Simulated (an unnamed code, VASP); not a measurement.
# Cross-check of ZrSe2 between VASP and the unnamed code, part 2 of 2

Aim: how closely do two programs agree when they are given the same cell, functional and k mesh? The cell is taken from a series of VASP runs on this material, whose earlier steps may have relaxed, scaled or displaced it; both programs get it as it stands.

VASP 6.6.1 and the unnamed code.

So far. Step 2 (VASP: band structure, PBE, spin-orbit coupling): The run ends at a pressure of 0.70 GPa, with forces up to 0.0061 eV/Å.

**3. The unnamed code: band structure, PBE, spin-orbit coupling**

Level of this step: the unnamed code beside VASP: Kohn-Sham DFT, plane waves, PBE, spin-orbit coupling (unnamed code).

The unnamed code runs on its fully relativistic PAW (standard-fr) files.

The same cell, functional, mesh and smearing now go to the unnamed code, which takes its cutoff from its data sets.

Contents of input.yaml:

```yaml
crystal:
  lattice:
    - [3.798, 0.0, 0.0]
    - [-1.899, 3.289164, 0.0]
    - [0.0, 0.0, 6.192]
  atoms:
    - { symbol: Zr, position: [0.0, 0.0, 0.0] }
    - { symbol: Se, position: [0.333333, 0.666667, 0.2546983659] }
    - { symbol: Se, position: [0.666667, 0.333333, 0.7453016341] }
hamiltonian:
  xc: pbe
  pseudopotentials: { kind: paw_fr }
magnetization:
  noncollinear: true
  spin_orbit: true
kpoints:
  mp_grid: { grid: [8, 8, 6] }
  band_path:
    path:
      - [0.0, 0.0, 0.0]
      - [0.13333, 0.0, 0.0]
      - [0.3, 0.0, 0.0]
      - [0.46667, 0.0, 0.0]
      - [0.46667, 0.06667, 0.0]
      - [0.41111, 0.17778, 0.0]
      - [0.35556, 0.28889, 0.0]
      - [0.28889, 0.28889, 0.0]
      - [0.17778, 0.17778, 0.0]
      - [0.06667, 0.06667, 0.0]
      - [0.0, 0.0, 0.03333]
      - [0.0, 0.0, 0.2]
      - [0.0, 0.0, 0.36667]
      - [0.0, 0.0, 0.5]
      - [0.16667, 0.0, 0.5]
      - [0.3, 0.0, 0.5]
      - [0.46667, 0.0, 0.5]
      - [0.5, 0.0, 0.5]
      - [0.46667, 0.06667, 0.5]
      - [0.41111, 0.17778, 0.5]
      - [0.35556, 0.28889, 0.5]
      - [0.28889, 0.28889, 0.5]
      - [0.17778, 0.17778, 0.5]
      - [0.06667, 0.06667, 0.5]
      - [0.5, 0.0, 0.46667]
      - [0.5, 0.0, 0.3]
      - [0.5, 0.0, 0.13333]
      - [0.33333, 0.33333, 0.0]
      - [0.33333, 0.33333, 0.16667]
      - [0.33333, 0.33333, 0.33333]
      - [0.33333, 0.33333, 0.5]
    npoints: 1
scf:
  occupations: { method: gaussian, width: 0.02 }
  n_extra_bands: 14
output:
  forces: true
  stress: true
  eigenvalues: true
```

Launch:

```console
$ dft run input.yaml --threads 2 --pin off --max-ram 4608MiB --backend cpu --events-out ev --progress --plain --runs-dir out
```

Numbers of over 12 decimals in the logs are rounded to 6 here.

What it wrote:

```text
Warning: the atoms were moved onto the symmetric positions of the space group found under crystal.symmetry.tolerance 1.0e-5 (fractional; no operation is sought that the atoms, as they stand in a round, miss by more than twice it, and no atom is moved by as much as it), and the run uses the moved positions. Before a round's move an operation carried an atom to 3.80e-6 Å from where it should land, the largest such dist [...]
scf.n_extra_bands = 14 over 44 filled bands (N_el = 44.0): the run solves 58 bands
Engine: dft, x86_64-unknown-linux-gnu
Pseudopotentials: kind: paw_fr
Pseudopotential: Zr, paw_fr, valence charge 12, recommended cutoff 420 eV (normal), Zr.paw#standard-fr
Pseudopotential: Se, paw_fr, valence charge 16, recommended cutoff 420 eV (normal), Se.paw#standard-fr
Functional definition: PBE
  parameter kappa = 0.804
  parameter beta = 0.066725
  exchange = pbe_x(kappa = kappa, mu = beta*pi^2/3)
  correlation = pbe_c(beta = beta)
non-collinear run that drives no moment, with spin-orbit: no starting moment large enough to seed its density (crystal.atoms[].spin), no starting occupations that ask for one, no magnetisation constraint and no magnetic field, so the semilocal B_xc is pinned to zero
Crystal: 3 atoms, lattice volume = 77.352 Å³
Basis set: ecut = 420 eV, 1521 PW (Γ), exchange–correlation on 54×54×90 points (8 copies of the dense FFT grid, shifted against one another)
Bands: 58, of which v1, the nominal top of the filled ones, is band 44 counted from 1 (43 counted from 0)
Symmetry: 12 space group operations + 12 with time reversal
Magnetic group: BNS 164.86 (UNI 1316), of the structure as read, at distance tolerance 4.3e-5 Å
k-points: 50 of 384
Projection manifold: j_resolved (fully-relativistic pseudo-atomic orbitals)
Non-local potential: Zr, projectors of the file, l = 0: 3, l = 1: 4, l = 2: 4, l = 3: 4
Non-local potential: Se, projectors of the file, l = 0: 2, l = 1: 4, l = 2: 6, l = 3: 2
PAW form: soft (Blöchl's): semilocal exchange-correlation on the pseudo side does not see the compensation charge
PAW one-centre angular grid: Zr, 590 points (default); XC on 64 Gauss nodes
PAW one-centre angular grid: Se, 590 points (default); XC on 96 Gauss nodes
Initial density: superposition of atomic densities (chi_scale 0.1, normalization cell, long waves kept (reshape's long-wave potential 0.07 eV rms))
Initial wavefunctions: pseudopotential atomic-orbital guess
Functional: x = pbe(κ = 0.804, μ = 0.219515), c = pbe(β = 0.066725)
SCF iter   1: F=—  HF=-15130.260807 eV  |F-HF|=—  |Δ(HF+E_count)|=         —  Δρ=8.53e-2  dr2=2.21e1  dr2_m=0.00e0 (ungated)  ethr=3.10e-3  |M|=0.00e0 ∫|m|=0.00e0 μB  |m|>n=0.0e0 m-floor=0.0e0 τ_xc=0.0e0  β_m=0.30  ⟨swp⟩=6.5  Hψ=6302  notcnv=0  defer=76
preconditioner: auto → Kerker (q_TF=auto, 2.483 Å⁻¹)  [metal: Δε(μ)=0.009 eV  Ē_g=8.291 eV  σ=0.020 eV  W_gap=0.25  n_scr=22 (ndim 8)  ℏωp=16.9 eV  f_vac=0.024  D(μ)=2.55/eV (n_scr^D=22)]
spin=Noncollinear: Kerker preconditioning applied to the charge; magnetization (m_x, m_y, m_z) channels mix plain (no charge-response kernel on spin).
SCF iter   2: F=—  HF=-15128.280716 eV  |F-HF|=—  |Δ(HF+E_count)|=    1.98e0  Δρ=4.03e-2  dr2=5.74e0  dr2_m=0.00e0 (ungated)  ethr=3.10e-3  |M|=0.00e0 ∫|m|=0.00e0 μB  |m|>n=0.0e0 m-floor=0.0e0 τ_xc=0.0e0  β_m=0.40  ⟨swp⟩=2.5  Hψ=2167  notcnv=0  defer=390
SCF iter   3: F=—  HF=-15127.558963 eV  |F-HF|=—  |Δ(HF+E_count)|=   7.22e-1  Δρ=2.07e-2  dr2=1.47e0  dr2_m=0.00e0 (ungated)  ethr=3.10e-3  |M|=0.00e0 ∫|m|=0.00e0 μB  |m|>n=0.0e0 m-floor=0.0e0 τ_xc=0.0e0  β_m=0.59  ⟨swp⟩=2.0  Hψ=1713  notcnv=0  defer=390
SCF iter   4: F=—  HF=-15127.249306 eV  |F-HF|=—  |Δ(HF+E_count)|=   3.10e-1  Δρ=8.68e-3  dr2=1.22e-1  dr2_m=0.00e0 (ungated)  ethr=3.10e-3  |M|=0.00e0 ∫|m|=0.00e0 μB  |m|>n=0.0e0 m-floor=0.0e0 τ_xc=0.0e0  β_m=0.79  ⟨swp⟩=2.0  Hψ=1893  notcnv=0  defer=400
SCF iter   5: F=—  HF=-15127.227545 eV  |F-HF|=—  |Δ(HF+E_count)|=   2.18e-2  Δρ=2.83e-3  dr2=1.84e-2  dr2_m=0.00e0 (ungated)  ethr=2.77e-4  |M|=0.00e0 ∫|m|=0.00e0 μB  |m|>n=0.0e0 m-floor=0.0e0 τ_xc=0.0e0  β_m=0.90  ⟨swp⟩=2.1  Hψ=1872  notcnv=0  defer=396
SCF iter   6: F=—  HF=-15127.231616 eV  |F-HF|=—  |Δ(HF+E_count)|=   4.07e-3  Δρ=1.91e-3  dr2=7.24e-3  dr2_m=0.00e0 (ungated)  ethr=4.18e-5  |M|=0.00e0 ∫|m|=0.00e0 μB  |m|>n=0.0e0 m-floor=0.0e0 τ_xc=0.0e0  β_m=0.95  ⟨swp⟩=3.0  Hψ=2454  notcnv=0  defer=396
SCF iter   7: F=—  HF=-15127.231453 eV  |F-HF|=—  |Δ(HF+E_count)|=   1.63e-4  Δρ=6.62e-4  dr2=6.95e-4  dr2_m=0.00e0 (ungated)  ethr=1.65e-5  |M|=0.00e0 ∫|m|=0.00e0 μB  |m|>n=0.0e0 m-floor=0.0e0 τ_xc=0.0e0  β_m=0.97  ⟨swp⟩=2.0  Hψ=1703  notcnv=0  defer=396
SCF iter   8: F=—  HF=-15127.231546 eV  |F-HF|=—  |Δ(HF+E_count)|=   9.28e-5  Δρ=2.16e-4  dr2=7.46e-5  dr2_m=0.00e0 (ungated)  ethr=1.58e-6  |M|=0.00e0 ∫|m|=0.00e0 μB  |m|>n=0.0e0 m-floor=0.0e0 τ_xc=0.0e0  β_m=0.99  ⟨swp⟩=2.9  Hψ=2322  notcnv=0  defer=396
SCF iter   9: F=—  HF=-15127.231577 eV  |F-HF|=—  |Δ(HF+E_count)|=   3.03e-5  Δρ=4.54e-5  dr2=2.51e-6  dr2_m=0.00e0 (ungated)  ethr=1.70e-7  |M|=0.00e0 ∫|m|=0.00e0 μB  |m|>n=0.0e0 m-floor=0.0e0 τ_xc=0.0e0  β_m=0.99  ⟨swp⟩=2.0  Hψ=1776  notcnv=0  defer=396
SCF iter  10: F=—  HF=-15127.231581 eV  |F-HF|=—  |Δ(HF+E_count)|=   4.08e-6  Δρ=2.89e-5  dr2=1.60e-6  dr2_m=0.00e0 (ungated)  ethr=5.71e-9  |M|=0.00e0 ∫|m|=0.00e0 μB  |m|>n=0.0e0 m-floor=0.0e0 τ_xc=0.0e0  β_m=1.00  ⟨swp⟩=2.0  Hψ=1799  notcnv=0  defer=396
SCF iter  11: F=-15127.231581 eV  HF=-15127.231581 eV  |F-HF|=1.16e-8  |Δ(HF+E_count)|=   8.19e-8  Δρ=5.09e-6  dr2=3.52e-8  dr2_m=0.00e0 (ungated)  ethr=2.27e-10  |M|=0.00e0 ∫|m|=0.00e0 μB  |m|>n=0.0e0 m-floor=0.0e0 τ_xc=0.0e0  ⟨swp⟩=10.1  Hψ=7343  notcnv=0
SCF 1 converged in 11 iterations: F = -15127.231581 eV  dr2 = 3.52e-8
  greatest PAW one-centre occupation: 0.999 electrons in one spin orbital (limit 2), on the Se atom at site 2 (counted from 0), in its partial waves of l = 2
NSCF: frozen V_eff on 31 k-points
SCF converged after 11 iterations
Magnetization: |M| = 0.0000 μB,  M = (+0.0000, +0.0000, +0.0000) μB
Absolute magnetization: 0.0000 μB (∫|m|)
  site 0: m = (+0.0000, +0.0000, +0.0000) μB, |m| = 0.0000 μB  (R = 1.11 Å)
  site 1: m = (+0.0000, +0.0000, +0.0000) μB, |m| = 0.0000 μB  (R = 1.11 Å)
  site 2: m = (+0.0000, +0.0000, +0.0000) μB, |m| = 0.0000 μB  (R = 1.11 Å)
Free energy (F): -15127.231581 eV
Harris-Foulkes:  -15127.231581 eV  (|F-HF|=1.16e-8)
Internal energy: -15127.231581 eV  (E = F + TS)
E sigma→0 (E₀):  -15127.231581 eV
Fermi energy:    8.961336 eV
--- Per-component energies (eV) ---
  E_band       = -897.002393
  E_kinetic    = 569.675348
  E_local      = -5842.608026  (includes V_loc(G=0)·N_el)
  E_nonlocal   = -1113.458461
  E_hartree    = 2759.361872
  E_xc         = -370.954185
  E_vxc        = -388.353101  (∫ρ·V_xc dr)
  E_paw        = -6777.000401  (= ΣΔE_a)
  E_vpaw       = 359.018493  (= ΣTr[D̂ρ^β])
  E_aug_tail   = -0.001165  (compensation charges beyond the density's cutoff)
  E_ewald      = -4352.246563
  E_smearing   = -0.000000  (= −TS)
  E_closure    = -0.000000  (closes the sum)
  Σ components = -15127.231581   (vs F -15127.231581, Δ=0.00e0)
--- Forces (eV/Å), atoms counted from 1 ---
  atom   1  Zr     0.00000000    -0.00000000     0.00000000
  atom   2  Se    -0.00000000    -0.00000000    -0.01329961
  atom   3  Se     0.00000000     0.00000000     0.01329961
  max |Σ_I F_I| component: 1.84e-30 eV/Å
--- Stress (GPa, compression-positive) ---
        0.304787       0.000000      -0.000000
        0.000000       0.304787       0.000000
       -0.000000       0.000000       1.372615
  P = ⅓ Tr σ = 0.6607 GPa (6.607 kbar)
--- Band table (eV; the first three rows and the last of 50) ---
  k-point 0: bands = [... 40 lower, 8.8496, 8.8496, 8.8808, 8.8808, 9.7814, 9.7814, 9.7919, 9.7919, ... 10 higher]
  k-point 1: bands = [... 40 lower, 8.5824, 8.5824, 8.8010, 8.8010, 9.7773, 9.7773, 9.7847, 9.7847, ... 10 higher]
  k-point 2: bands = [... 40 lower, 8.4172, 8.4172, 8.7069, 8.7069, 9.7643, 9.7643, 9.7700, 9.7700, ... 10 higher]
  k-point 49: bands = [... 40 lower, 6.6407, 6.6407, 7.0003, 7.0003, 10.2107, 10.2107, 10.9858, 10.9858, ... 10 higher]
```

Elapsed: 26 s, on 2 threads of AMD EPYC 7B13 (Zen 3), shared host; peak memory 0.81 GiB; 50 s of CPU time.

Reading the cycles: dr2 is the Hartree energy of the density residual (eV), the measure of convergence; HF is the Harris–Foulkes estimate of the energy, which meets the free energy F at convergence.

**4. Side by side**

Known differences besides the potentials themselves: spin-orbit coupling enters by fully relativistic files in the unnamed code and inside the spheres in VASP; the data sets hold 44 valence electrons in the unnamed code (fully relativistic PAW (standard-fr) files) and 24 in VASP; the cutoff is 420 eV in the unnamed code and 400 eV in VASP. Total energies have different zeros and are not compared.

Both answers:

```csv
quantity,unnamed code,VASP,difference
pressure (GPa),0.66,0.70,-0.03
gap over the path points (eV),0.164,0.161,+0.003
```

Levels at points of the path, from each program's valence-band top (eV; 8 filled, then empty):

```csv
k (reciprocal lattice),unnamed code,VASP
0.000 0.000 0.000,-2.71 -2.71 -0.50 -0.50 -0.03 -0.03 0.00 0.00 0.90 0.90 0.91 0.91 1.35 1.35,-2.72 -2.72 -0.49 -0.49 -0.03 -0.03 0.00 0.00 0.90 0.90 0.91 0.91 1.34 1.34
0.133 0.000 0.000,-2.69 -2.69 -1.45 -1.45 -0.73 -0.73 -0.20 -0.20 0.93 0.93 1.44 1.44 1.64 1.64,-2.69 -2.69 -1.45 -1.45 -0.73 -0.73 -0.20 -0.20 0.93 0.93 1.44 1.44 1.64 1.64
0.300 0.000 0.000,-3.16 -3.16 -2.54 -2.54 -1.43 -1.43 -1.16 -1.16 0.57 0.57 2.07 2.07 2.31 2.31,-3.16 -3.16 -2.55 -2.55 -1.43 -1.43 -1.16 -1.16 0.57 0.57 2.07 2.07 2.30 2.30
0.467 0.000 0.000,-2.86 -2.86 -2.58 -2.58 -2.30 -2.30 -1.48 -1.48 0.37 0.37 2.35 2.35 2.72 2.72,-2.86 -2.86 -2.58 -2.58 -2.30 -2.30 -1.48 -1.48 0.36 0.36 2.35 2.35 2.72 2.72
0.467 0.067 0.000,-2.81 -2.81 -2.59 -2.59 -2.24 -2.24 -1.73 -1.73 0.57 0.57 2.35 2.35 2.69 2.69,-2.81 -2.81 -2.59 -2.59 -2.24 -2.24 -1.73 -1.73 0.57 0.57 2.35 2.35 2.69 2.69
0.411 0.178 0.000,-2.75 -2.75 -2.62 -2.62 -2.53 -2.53 -1.94 -1.94 1.24 1.24 2.34 2.34 2.50 2.50,-2.75 -2.75 -2.62 -2.62 -2.53 -2.53 -1.94 -1.94 1.24 1.24 2.33 2.33 2.50 2.50
0.356 0.289 0.000,-3.50 -3.50 -2.50 -2.50 -2.47 -2.47 -1.89 -1.89 1.57 1.57 2.35 2.35 2.46 2.46,-3.51 -3.51 -2.50 -2.50 -2.47 -2.47 -1.89 -1.89 1.57 1.57 2.35 2.35 2.46 2.46
0.289 0.289 0.000,-3.36 -3.36 -2.58 -2.58 -2.50 -2.50 -1.82 -1.82 1.55 1.55 2.31 2.31 2.45 2.45,-3.36 -3.36 -2.58 -2.58 -2.50 -2.50 -1.82 -1.82 1.54 1.54 2.31 2.31 2.45 2.45
0.178 0.178 0.000,-3.31 -3.31 -2.52 -2.52 -2.08 -2.08 -1.02 -1.02 1.10 1.10 1.86 1.86 2.49 2.49,-3.31 -3.31 -2.53 -2.53 -2.08 -2.08 -1.02 -1.02 1.10 1.10 1.86 1.86 2.48 2.48
0.067 0.067 0.000,-2.71 -2.71 -1.20 -1.20 -0.68 -0.68 -0.15 -0.15 1.09 1.09 1.22 1.22 1.61 1.61,-2.71 -2.71 -1.20 -1.20 -0.68 -0.68 -0.15 -0.15 1.08 1.08 1.21 1.21 1.60 1.60
```

At this near-relaxed geometry the largest component of a force difference is 19 meV/Å. Among the levels compared at these points, filled levels agree within 6 meV and empty ones within 5 meV. The unnamed code's pressure holds a Pulay correction of 0.02 GPa; VASP's holds none.

**5. VASP: single point, PBE, spin-orbit coupling**

With cell and atoms fixed, the geometry can't cause a difference; cores, projectors, grids and the points listed under the comparison can.

Contents of INCAR:

```
SYSTEM = ZrSe2
PREC = Accurate
ENCUT = 400
EDIFF = 1E-08
NELM = 100
ISMEAR = 0
SIGMA = 0.02
LREAL = .FALSE.
ALGO = Normal
GGA = PE
LNONCOLLINEAR = .TRUE.
MAGMOM = 0 0 0 0 0 0 0 0 0
NBANDS = 36
GGA_COMPAT = .FALSE.
LASPH = .TRUE.
LSORBIT = .TRUE.
LMAXMIX = 4
LORBIT = 11
LWAVE = .FALSE.
LCHARG = .FALSE.
KPAR = 4
```

Contents of POSCAR:

```
ZrSe2
1.0
    3.7980000000      0.0000000000      0.0000000000
   -1.8990000000      3.2891640000      0.0000000000
    0.0000000000      0.0000000000      6.1920000000
Zr Se
1 2
Direct
    0.0000000000      0.0000000000      0.0000000000
    0.3333330000      0.6666670000      0.2546983659
    0.6666670000      0.3333330000      0.7453016341
```

Contents of KPOINTS:

```
Automatic mesh
0
Gamma
8 8 6
0 0 0
```

Contents of KPOINTS_OPT:

```
points round the band edges
26
Reciprocal
  0.0000000000   0.0000000000   0.0000000000 1
  0.5000000000   0.0000000000   0.5000000000 1
 -0.0048357638   0.0024178819   0.0000000000 1
  0.0048357638  -0.0024178819   0.0000000000 1
  0.0000000000  -0.0041878937   0.0000000000 1
  0.0000000000   0.0041878937   0.0000000000 1
  0.0000000000   0.0000000000  -0.0078838993 1
  0.0000000000   0.0000000000   0.0078838993 1
 -0.0181341142   0.0090670571   0.0000000000 1
  0.0181341142  -0.0090670571   0.0000000000 1
  0.0000000000  -0.0157046013   0.0000000000 1
  0.0000000000   0.0157046013   0.0000000000 1
  0.0000000000   0.0000000000  -0.0295646222 1
  0.0000000000   0.0000000000   0.0295646222 1
  0.4951642362   0.0024178819   0.5000000000 1
  0.5048357638  -0.0024178819   0.5000000000 1
  0.5000000000  -0.0041878937   0.5000000000 1
  0.5000000000   0.0041878937   0.5000000000 1
  0.5000000000   0.0000000000   0.4921161007 1
  0.5000000000   0.0000000000   0.5078838993 1
  0.4818658858   0.0090670571   0.5000000000 1
  0.5181341142  -0.0090670571   0.5000000000 1
  0.5000000000  -0.0157046013   0.5000000000 1
  0.5000000000   0.0157046013   0.5000000000 1
  0.5000000000   0.0000000000   0.4704353778 1
  0.5000000000   0.0000000000   0.5295646222 1
```

PAW data sets: Zr_sv and Se (PBE family, release 64).

Launch:

```console
$ mpirun -np 4 vasp_ncl
```

What it wrote:

```text
[... set-up lines as in an earlier step ...]
 entering main loop
       N       E                     dE             d eps       ncg     rms          rms(c)
[... 12 cycles as in an earlier step ...]
DAV:  13    -0.196835077045E+02   -0.61572E-05   -0.77397E-06  4160   0.175E-02    0.562E-03
DAV:  14    -0.196835086561E+02   -0.95162E-06   -0.72360E-07  4668   0.486E-03    0.358E-03
DAV:  15    -0.196835088977E+02   -0.24164E-06   -0.50597E-07  4304   0.403E-03    0.531E-04
DAV:  16    -0.196835089051E+02   -0.73187E-08   -0.13135E-08  3920   0.755E-04
   1 F= -.19683509E+02 E0= -.19683509E+02  d E =-.102825E-10  mag=    -0.0000    -0.0000    -0.0000
 Start KPOINTS_OPT (optional k-point list driver)
k-point batch [1-26\26]
       N       E                     dE             ncg
DAV:   1    -0.136486226707E+04   -0.10507E+05     1936
DAV:   2    -0.560804899891E+04   -0.42432E+04     2300
DAV:   3    -0.593351102731E+04   -0.32546E+03     2700
DAV:   4    -0.595598677756E+04   -0.22476E+02     2840
[...]
DAV:   8    -0.595661580405E+04   -0.26167E-05     2668
DAV:   9    -0.595661580409E+04   -0.45238E-07     2348
DAV:  10    -0.595661580409E+04   -0.19709E-08     1716
```

Parts of OUTCAR (step 5):

```text
  Total        0.1624228      0.1624228      0.6821025      0.0000000      0.0000000      0.0000000
  in kB        3.3642340      3.3642330     14.1282635      0.0000000      0.0000000      0.0000000
  external PRESSURE =       6.9522435 kB  Pullay stress =       0.0000000 kB

 POSITION                                       TOTAL-FORCE (eV/Angst)
 -----------------------------------------------------------------------------------
      0.00000      0.00000      0.00000         0.000000      0.000000      0.000000
     -0.00000      2.19278      1.57709         0.000000     -0.000000      0.006313
      1.89900      1.09639      4.61491        -0.000000      0.000000     -0.006313
 -----------------------------------------------------------------------------------
    total drift:                               -0.000000      0.000000      0.000000

  FREE ENERGIE OF THE ION-ELECTRON SYSTEM (eV)
  ---------------------------------------------------
  free  energy   TOTEN  =       -19.6835089051 eV

  energy  without entropy=      -19.6835089051  energy(sigma->0) =      -19.68350891

 magnetization (x)
# of ion       s       p       d       tot
------------------------------------------
    1       -0.000  -0.000   0.000  -0.000
    2        0.000  -0.000   0.000  -0.000
    3        0.000  -0.000   0.000  -0.000
--------------------------------------------------
tot         -0.000  -0.000   0.000  -0.000

 magnetization (y)
# of ion       s       p       d       tot
------------------------------------------
    1        0.000   0.000   0.000   0.000
    2       -0.000   0.000   0.000  -0.000
    3       -0.000   0.000   0.000  -0.000
--------------------------------------------------
tot         -0.000   0.000   0.000  -0.000

 magnetization (z)
# of ion       s       p       d       tot
------------------------------------------
    1        0.000   0.000   0.000   0.000
    2        0.000   0.000   0.000   0.000
    3        0.000   0.000   0.000   0.000
--------------------------------------------------
tot          0.000   0.000   0.000   0.000

[... 2 parts as in an earlier step ...]

[... 1 further part left out ...]
[key lines of the parts left out:]
E-fermi :   4.4977
```

The run ends at a pressure of 0.70 GPa, with forces up to 0.0063 eV/Å.

**6. The unnamed code: single point, PBE, spin-orbit coupling**

The same cell, functional, mesh and smearing now go to the unnamed code, which takes its cutoff from its data sets.

The cell is taken from a series of VASP runs on this material, whose earlier steps may have relaxed, scaled or displaced it; both programs get it as it stands.

input.yaml, the sections that differ from step 3:

```yaml
kpoints:
  mp_grid: { grid: [8, 8, 6] }
scf:
  occupations: { method: gaussian, width: 0.02 }
  n_extra_bands: 8
output:
  forces: true
  stress: true
  eigenvalues: true
  write_density: true
  write_potential: true
  elf: true
  volumetric_format: npy
# crystal, hamiltonian, magnetization: as in step 3
```

Launch:

```console
$ dft run input.yaml --threads 2 --pin off --max-ram 4608MiB --backend cpu --events-out ev --progress --plain --runs-dir out
```

What it wrote:

```text
[...]
Crystal: 3 atoms, lattice volume = 77.352 Å³
Basis set: ecut = 420 eV, 1521 PW (Γ), exchange–correlation on 54×54×90 points (8 copies of the dense FFT grid, shifted against one another)
Bands: 52, of which v1, the nominal top of the filled ones, is band 44 counted from 1 (43 counted from 0)
[...]
k-point 0: bands = [... 40 lower, 8.8496, 8.8496, 8.8808, 8.8808, 9.7814, 9.7814, 9.7918, 9.7918, ... 4 higher]
  k-point 1: bands = [... 40 lower, 8.5824, 8.5824, 8.8011, 8.8011, 9.7773, 9.7773, 9.7847, 9.7847, ... 4 higher]
  k-point 2: bands = [... 40 lower, 8.4172, 8.4172, 8.7069, 8.7069, 9.7643, 9.7643, 9.7699, 9.7699, ... 4 higher]
  k-point 49: bands = [... 40 lower, 6.6407, 6.6407, 7.0003, 7.0003, 10.2107, 10.2107, 10.9858, 10.9858, ... 4 higher]
[key lines of the parts left out:]
SCF converged after 11 iterations
Magnetization: |M| = 0.0000 μB,  M = (+0.0000, +0.0000, +0.0000) μB
Free energy (F): -15127.231581 eV
Fermi energy:    8.961338 eV
P = ⅓ Tr σ = 0.6607 GPa (6.607 kbar)
```

Run time: 20 s. Hardware: 2 threads; peak memory 0.77 GiB; 39 s of CPU time.

The run ends at a pressure of 0.66 GPa, with forces up to 0.013 eV/Å.

**7. Comparison**

Compared:

```csv
quantity,unnamed code,VASP,difference
pressure (GPa),0.66,0.70,-0.03
gap on the k mesh (eV),0.164,0.161,+0.003
```

At this near-relaxed geometry the largest component of a force difference is 20 meV/Å. A gap on the mesh is an upper bound, since the band edges may lie between its points. The unnamed code's pressure holds a Pulay correction of 0.02 GPa; VASP's holds none.

**8. Outcome**

* difference in gap over the path points (band structure, PBE, spin-orbit coupling): 0.0032 eV
* r.m.s. force difference (band structure, PBE, spin-orbit coupling): 9.1 meV/Å
* difference in gap on the k mesh (single point, PBE, spin-orbit coupling): 0.0031 eV
* r.m.s. force difference (single point, PBE, spin-orbit coupling): 9.2 meV/Å

The r.m.s. force difference is 9.2 meV/Å (single point, PBE, spin-orbit coupling), within the 12 meV/Å picked in this series as the mark of a large difference. 3 further runs of this series are not shown here. Such differences can come from data sets, numerical settings and the points named under the comparisons, not from the functional's error against experiment.

[Lines on the potential files, build, host, timing and source positions are cut from VASP's logs without a mark.]

[Logs are printed without paths, hosts, clocks, repeated set-up lines and the standing remarks that a program may print on its own settings, such as how far it seeks lower states.]

[Hosts, paths, dates, database ids (printed as entryN), source tags and the programs' standing remarks are cut or masked in the printed files.]
